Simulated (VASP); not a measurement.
# BaRh2 (Fd-3m) in VASP: a series of runs

The runs below take BaRh2 through relaxation of cell and atoms, with BLYP+D3(BJ), PBEsol, LDA.

Everything below comes from runs of VASP 6.6.1. Logs are shortened: lines on timing, memory, paths and dates and some standing lists are left out, and cuts for length are marked.

### 1 The cell of the first run

Symmetry: Fd-3m, No. 227, cubic system. Conventional cell: a = 7.915 Å, b = 7.915 Å, c = 7.915 Å, α = 90.00°, β = 90.00°, γ = 90.00°. Ba (site symmetry -43m) has 12 Rh at 3.28 Å and 4 Ba at 3.43 Å within 4.3 Å. Within 3.7 Å of Rh (site symmetry -3m) lie 6 Rh at 2.80 Å and 6 Ba at 3.28 Å.

### 2 Relaxation of cell and atoms, BLYP+D3(BJ)

The input, INCAR:

```
  PREC = Accurate
  ENCUT = 600
  EDIFF = 1E-7
  ISMEAR = -1
  SIGMA = 0.15
  LREAL = False
  LASPH = True
  NELM = 80
  ALGO = Normal
  ISIF = 3
  LWAVE = False
  LCHARG = False
  GGA = B5
  ALDAX = 1.0
  AGGAX = 1.0
  AGGAC = 1.0
  ALDAC = 0.0
  IVDW = 12
  VDW_S6 = 1.0
  VDW_S8 = 2.6996
  VDW_A1 = 0.4298
  VDW_A2 = 4.2359
  IBRION = 2
  NSW = 80
  EDIFFG = -0.005
```

The input, KPOINTS:

```
regular mesh
0
Gamma
  5 5 5
```

The input, POSCAR:

```
BaRh2
1.0
    0.0000000000      3.9574050000      3.9574050000
    3.9574050000      0.0000000000      3.9574050000
    3.9574050000      3.9574050000      0.0000000000
Ba Rh
2 4
Direct
    0.5000000000      0.5000000000      0.5000000000
    0.7500000000      0.7500000000      0.7500000000
    0.1250000000      0.1250000000      0.6250000000
    0.1250000000      0.6250000000      0.1250000000
    0.1250000000      0.1250000000      0.1250000000
    0.6250000000      0.1250000000      0.1250000000
```

Potentials or basis: VASP PAW PBE potentials, release 64 (Ba_sv, Rh_pv).

Run with:

```bash
> cat potpaw_PBE.64/Ba_sv/POTCAR potpaw_PBE.64/Rh_pv/POTCAR > POTCAR
> mpirun -np 1 vasp_std > vasp.out
```

OUTCAR:

```text
PREC = Accurate
   ENCUT = 600
   EDIFF = 1E-7
   ISMEAR = -1
   LREAL = False
   LASPH = True
   NELM = 80
   ISIF = 3
   GGA = B5
   IVDW = 12
   IBRION = 2
   NSW = 80
   EDIFFG = -0.005
 IVDW          = 12

 ion  position               nearest neighbor table
   1  0.500  0.500  0.500-   5 3.28   5 3.28   3 3.28   3 3.28   4 3.28   6 3.28   4 3.28   5 3.28
                             6 3.28   3 3.28   4 3.28   6 3.28   2 3.43   2 3.43   2 3.43   2 3.43
   2  0.750  0.750  0.750-   5 3.28   5 3.28   6 3.28   4 3.28   5 3.28   6 3.28   3 3.28   3 3.28
                             6 3.28   3 3.28   4 3.28   4 3.28   1 3.43   1 3.43   1 3.43   1 3.43
   3  0.125  0.125  0.625-   5 2.80   4 2.80   5 2.80   6 2.80   4 2.80   6 2.80   1 3.28   2 3.28
                             1 3.28   2 3.28   1 3.28   2 3.28
   4  0.125  0.625  0.125-   5 2.80   3 2.80   3 2.80   5 2.80   6 2.80   6 2.80   2 3.28   1 3.28
                             2 3.28   2 3.28   1 3.28   1 3.28
   5  0.125  0.125  0.125-   3 2.80   4 2.80   6 2.80   3 2.80   4 2.80   6 2.80   1 3.28   2 3.28
                             1 3.28   2 3.28   1 3.28   2 3.28
   6  0.625  0.125  0.125-   5 2.80   3 2.80   4 2.80   3 2.80   4 2.80   5 2.80   2 3.28   1 3.28
                             1 3.28   2 3.28   2 3.28   1 3.28

  LATTYP: Found a face centered cubic cell.
 ALAT       =     7.9148100000

  Lattice vectors:

 A1 = (   0.0000000000,   3.9574050000,   3.9574050000)
 A2 = (   3.9574050000,   0.0000000000,   3.9574050000)
 A3 = (   3.9574050000,   3.9574050000,   0.0000000000)

Analysis of symmetry for initial positions (statically):
=====================================================================
 Subroutine PRICEL returns:
 Original cell was already a primitive cell.

 Routine SETGRP: Setting up the symmetry group for a
 face centered cubic supercell.

 Subroutine GETGRP returns: Found 48 space group operations
 (whereof 24 operations were pure point group operations)
 out of a pool of 48 trial point group operations.

The static configuration has the point symmetry T_d .
 The point group associated with its full space group is O_h .

Analysis of symmetry for dynamics (positions and initial velocities):
=====================================================================
 Subroutine PRICEL returns:
 Original cell was already a primitive cell.

 Routine SETGRP: Setting up the symmetry group for a
 face centered cubic supercell.

 Subroutine GETGRP returns: Found 48 space group operations
 (whereof 24 operations were pure point group operations)
 out of a pool of 48 trial point group operations.

The dynamic configuration has the point symmetry T_d .
 The point group associated with its full space group is O_h .

 Subroutine INISYM returns: Found 48 space group operations
 (whereof 24 operations are pure point group operations),
 and found     1 'primitive' translations

----------------------------------------------------------------------------------------

                                     Primitive cell

  volume of cell :     123.9543

  direct lattice vectors                    reciprocal lattice vectors
     0.000000000  3.957405000  3.957405000    -0.126345421  0.126345421  0.126345421
     3.957405000  0.000000000  3.957405000     0.126345421 -0.126345421  0.126345421
     3.957405000  3.957405000  0.000000000     0.126345421  0.126345421 -0.126345421

  length of vectors
     5.596615823  5.596615823  5.596615823     0.218836688  0.218836688  0.218836688

  position of ions in fractional coordinates (direct lattice)
     0.500000000  0.500000000  0.500000000
     0.750000000  0.750000000  0.750000000
     0.125000000  0.125000000  0.625000000
     0.125000000  0.625000000  0.125000000
     0.125000000  0.125000000  0.125000000
     0.625000000  0.125000000  0.125000000

  ion indices of the primitive-cell ions
   primitive index   ion index
                 1           1
                 2           2
                 3           3
                 4           4
                 5           5
                 6           6

----------------------------------------------------------------------------------------

 KPOINTS: regular mesh

Automatic generation of k-mesh.
 Grid dimensions read from file:
 generate k-points for:    5    5    5

 Generating k-lattice:

  Cartesian coordinates                     Fractional coordinates (reciprocal lattice)
    -0.025269084  0.025269084  0.025269084     0.200000000  0.000000000  0.000000000
     0.025269084 -0.025269084  0.025269084     0.000000000  0.200000000  0.000000000
     0.025269084  0.025269084 -0.025269084     0.000000000  0.000000000  0.200000000

  Length of vectors
     0.043767338  0.043767338  0.043767338

  Shift w.r.t. Gamma in fractional coordinates (k-lattice)
     0.000000000  0.000000000  0.000000000

 Subroutine IBZKPT returns following result:
 ===========================================

 Found     10 irreducible k-points:

 Following reciprocal coordinates:
            Coordinates               Weight
  0.000000  0.000000  0.000000      1.000000
  0.200000  0.000000  0.000000      8.000000
  0.400000  0.000000  0.000000      8.000000
  0.200000  0.200000  0.000000      6.000000
  0.400000  0.200000  0.000000     24.000000
 -0.400000  0.200000  0.000000     24.000000
 -0.200000  0.200000  0.000000     12.000000
  0.400000  0.400000  0.000000      6.000000
 -0.400000  0.400000  0.000000     12.000000
 -0.400000  0.400000  0.200000     24.000000
   k-points           NKPTS =     10   k-points in BZ     NKDIM =     10   number of bands    NBANDS=     48
   number of dos      NEDOS =    301   number of ions     NIONS =      6
   total plane-waves  NPLWV = 110592
   dimension x,y,z NGX =    48 NGY =   48 NGZ =   48
   dimension x,y,z NGXF=    96 NGYF=   96 NGZF=   96
   ions per type =               2   4
   NGX,Y,Z   is equivalent  to a cutoff of  14.26, 14.26, 14.26 a.u.
   NGXF,Y,Z  is equivalent  to a cutoff of  28.52, 28.52, 28.52 a.u.
 SYSTEM =  unknown system
   PREC   = accura    normal or accurate (medium, high low for compatibility)
   ISTART =      0    job   : 0-new  1-cont  2-samecut
   ICHARG =      2    charge: 1-file 2-atom 10-const
   ISPIN  =      1    spin polarized calculation?
   LNONCOLLINEAR =      F non collinear calculations
   LSORBIT =      F    spin-orbit coupling
   LASPH  =      T    aspherical Exc in radial PAW
   ENCUT  =  600.0 eV  44.10 Ry    6.64 a.u.  11.18 11.18 11.18*2*pi/ulx,y,z
   NELM   =     80;   NELMIN=  2; NELMDL= -5     # of ELM steps
   EDIFF  = 0.1E-06   stopping-criterion for ELM
   LREAL  =      F    real-space projection
   EDIFFG = -.5E-02   stopping-criterion for IOM
   NSW    =     80    number of steps for IOM
   IBRION =      2    ionic relax: 0-MD 1-quasi-New 2-CG
   NFREE  =      1    steps in history (QN), initial steepest desc. (CG)
   ISIF   =      3    stress and relaxation
   ISYM   =      2    0-nonsym 1-usesym 2-fastsym
   POTIM  = 0.5000    time-step for ionic-motion
   TEBEG  =    0.0;   TEEND  =   0.0 temperature during run
   PSTRESS=    0.0 pullay stress
   NELECT =      80.0000    total number of electrons
   NUPDOWN=      -1.0000    fix difference up-down
   EMIN   =  10.00;   EMAX   =-10.00  energy-range for DOS
   EFERMI =   0.00;   METHOD = LEGACY
   ISMEAR =    -1;   SIGMA  =   0.15  broadening in eV -4-tet -1-fermi 0-gaus
   EFERMI_NEDOS =   21; number of points for ismear=-14 and -15
   IALGO  =     38    algorithm
   IMIX   =      4    mixing-type and parameters
     AMIX     =   0.40;   BMIX     =  1.00
     AMIX_MAG =   1.60;   BMIX_MAG =  1.00
  volume/ion in A,a.u.               =      20.66       139.41
  Fermi-wavevector in a.u.,A,eV,Ry     =   1.414765  2.673518 27.232880  2.001560
  Thomas-Fermi vector in A             =   2.536273
   LORBIT       =      0    0 simple, 1 ext, 2 COOP (PROOUT), +10 PAW based schemes
   GGA     = B5    functional components
   LHFCALC =     F    Hartree Fock is set to
   AEXX    =    0.0000 exact exchange contribution
   IVDW    =    12    specifies the selected vdW correction
   LEPSILON=     F    determine dielectric tensor
   LRPA    =     F    only Hartree local field effects (RPA)
 conjugate gradient relaxation of ions
 non-spin polarized calculation
  energy-cutoff  :      600.00
  volume of cell :      123.95
 maximum number of plane-waves:      4158
 NGX is ok and might be reduce to    48
   NGX = 23   NGY = 23   NGZ = 23

--------------------------------------- Ionic step        1  -------------------------------------------

 number of electron      80.0000009 magnetization

 Free energy of the ion-electron system (eV)
  ---------------------------------------------------
  ext. energy  EPLUGINS =         0.00000000
  ---------------------------------------------------
  free energy    TOTEN  =       -28.31700178 eV

  energy without entropy =      -27.82004475  energy(sigma->0) =      -28.06852326

------------------------ aborting loop because EDIFF is reached ----------------------------------------

 Edisp (eV)   -7.09207

 E8    (eV) :    -5.5361

  FORCE on cell =-STRESS in cart. coord.  units (eV):
  Direction    XX          YY          ZZ          XY          YZ          ZX
  --------------------------------------------------------------------------------------
  -------------------------------------------------------------------------------------
  Total      -0.42488    -0.42488    -0.42488     0.00000     0.00000     0.00000
  in kB      -5.49182    -5.49182    -5.49182     0.00000     0.00000     0.00000
  external pressure =       -5.49 kB  Pullay stress =        0.00 kB
[... 69 lines left out ...]
  energy  without entropy=      -34.9180631548  energy(sigma->0) =      -35.16367321

--------------------------------------- Ionic step        3  -------------------------------------------

 number of electron      80.0000010 magnetization

 Free energy of the ion-electron system (eV)
  ---------------------------------------------------
  ext. energy  EPLUGINS =         0.00000000
  ---------------------------------------------------
  free energy    TOTEN  =       -28.27879193 eV

  energy without entropy =      -27.78485464  energy(sigma->0) =      -28.03182329

 E-fermi :   7.2283     XC(G=0): -11.0655

 val. band max:        7.1290522655   @ k =  -0.4000   0.4000   0.2000
 cond. band min:       7.2517324962   @ k =  -0.4000   0.4000   0.0000
 fundamental gap:      0.1226802307
 Fermi energy:         7.2283293261

 k-point     1 :       0.0000    0.0000    0.0000
  band No.  band energies     occupation
      1     -38.5244      2.00000
      2     -38.2310      2.00000
      3     -38.2310      2.00000
      4     -38.2310      2.00000
      5     -38.0781      2.00000
      6     -38.0781      2.00000
[... 536 lines left out ...]
  FREE ENERGIE OF THE ION-ELECTRON SYSTEM (eV)
  ---------------------------------------------------
  free  energy   TOTEN  =       -35.4102133495 eV

  energy  without entropy=      -34.9162760639  energy(sigma->0) =      -35.16324471

 reached required accuracy - stopping structural energy minimisation
```

Wall time 3.3 min (1 thread of Intel Xeon 6975P-C (Granite Rapids), shared host); peak memory 0.37 GiB.

What came out:

| Quantity | Value |
| --- | --- |
| Free energy | -35.4102 eV |
| Relaxed volume | 20.55 Å³/atom |
| Relaxed cell | a = 5.587 Å, b = 5.587 Å, c = 5.587 Å, α = 60.00°, β = 60.00°, γ = 60.00° |
| Space group after relaxing (to 0.1 Å) | Fd-3m (No. 227) |
| Energy gained by relaxing | 0.2 meV/atom |
| Ionic steps | 3 |
| Pressure after relaxing | 0.0 GPa |
| Band gap on the k mesh | zero (bands 40 and 41 overlap by 0.84 eV) |
| Dispersion energy per atom | -1.189 eV |

Step by step:
| step | energy change (eV) | largest force (eV/Å) | pressure (GPa) | volume (Å³) |
| --- | --- | --- | --- | --- |
| 1 | 0.0000 | 0.0000 | -0.55 | 123.95 |
| 2 | -0.0002 | 0.0000 | 0.50 | 122.69 |
| 3 | -0.0011 | 0.0000 | -0.01 | 123.29 |

Final structure:
```yaml
crystal:
  lattice:
    - [0.00000, 3.95032, 3.95032]
    - [3.95032, 0.00000, 3.95032]
    - [3.95032, 3.95032, 0.00000]
  atoms:
    - { symbol: Ba, position: [0.50000, 0.50000, 0.50000] }
    - { symbol: Ba, position: [0.75000, 0.75000, 0.75000] }
    - { symbol: Rh, position: [0.12500, 0.12500, 0.62500] }
    - { symbol: Rh, position: [0.12500, 0.62500, 0.12500] }
    - { symbol: Rh, position: [0.12500, 0.12500, 0.12500] }
    - { symbol: Rh, position: [0.62500, 0.12500, 0.12500] }
```

Levels at points of the mesh, in eV from the Fermi level:
| k point | band 37 | band 38 | band 39 | band 40 | band 41 | band 42 | band 43 | band 44 |
| --- | --- | --- | --- | --- | --- | --- | --- | --- |
| (0.00, 0.00, 0.00) | -0.37 | -0.37 | 0.54 | 0.54 | 1.30 | 1.30 | 1.30 | 2.32 |

Caveat: the dispersion term is far too large for a dense solid, which distorts pressure and volume; the PAW data sets were made with another functional, which shifts forces and pressure a little; spin-orbit coupling is left out, which moves the levels of the heavy elements.

(Continued in part 2 of 2.)

The gap in the log of VASP goes by the Fermi energy; the results here count the filled bands.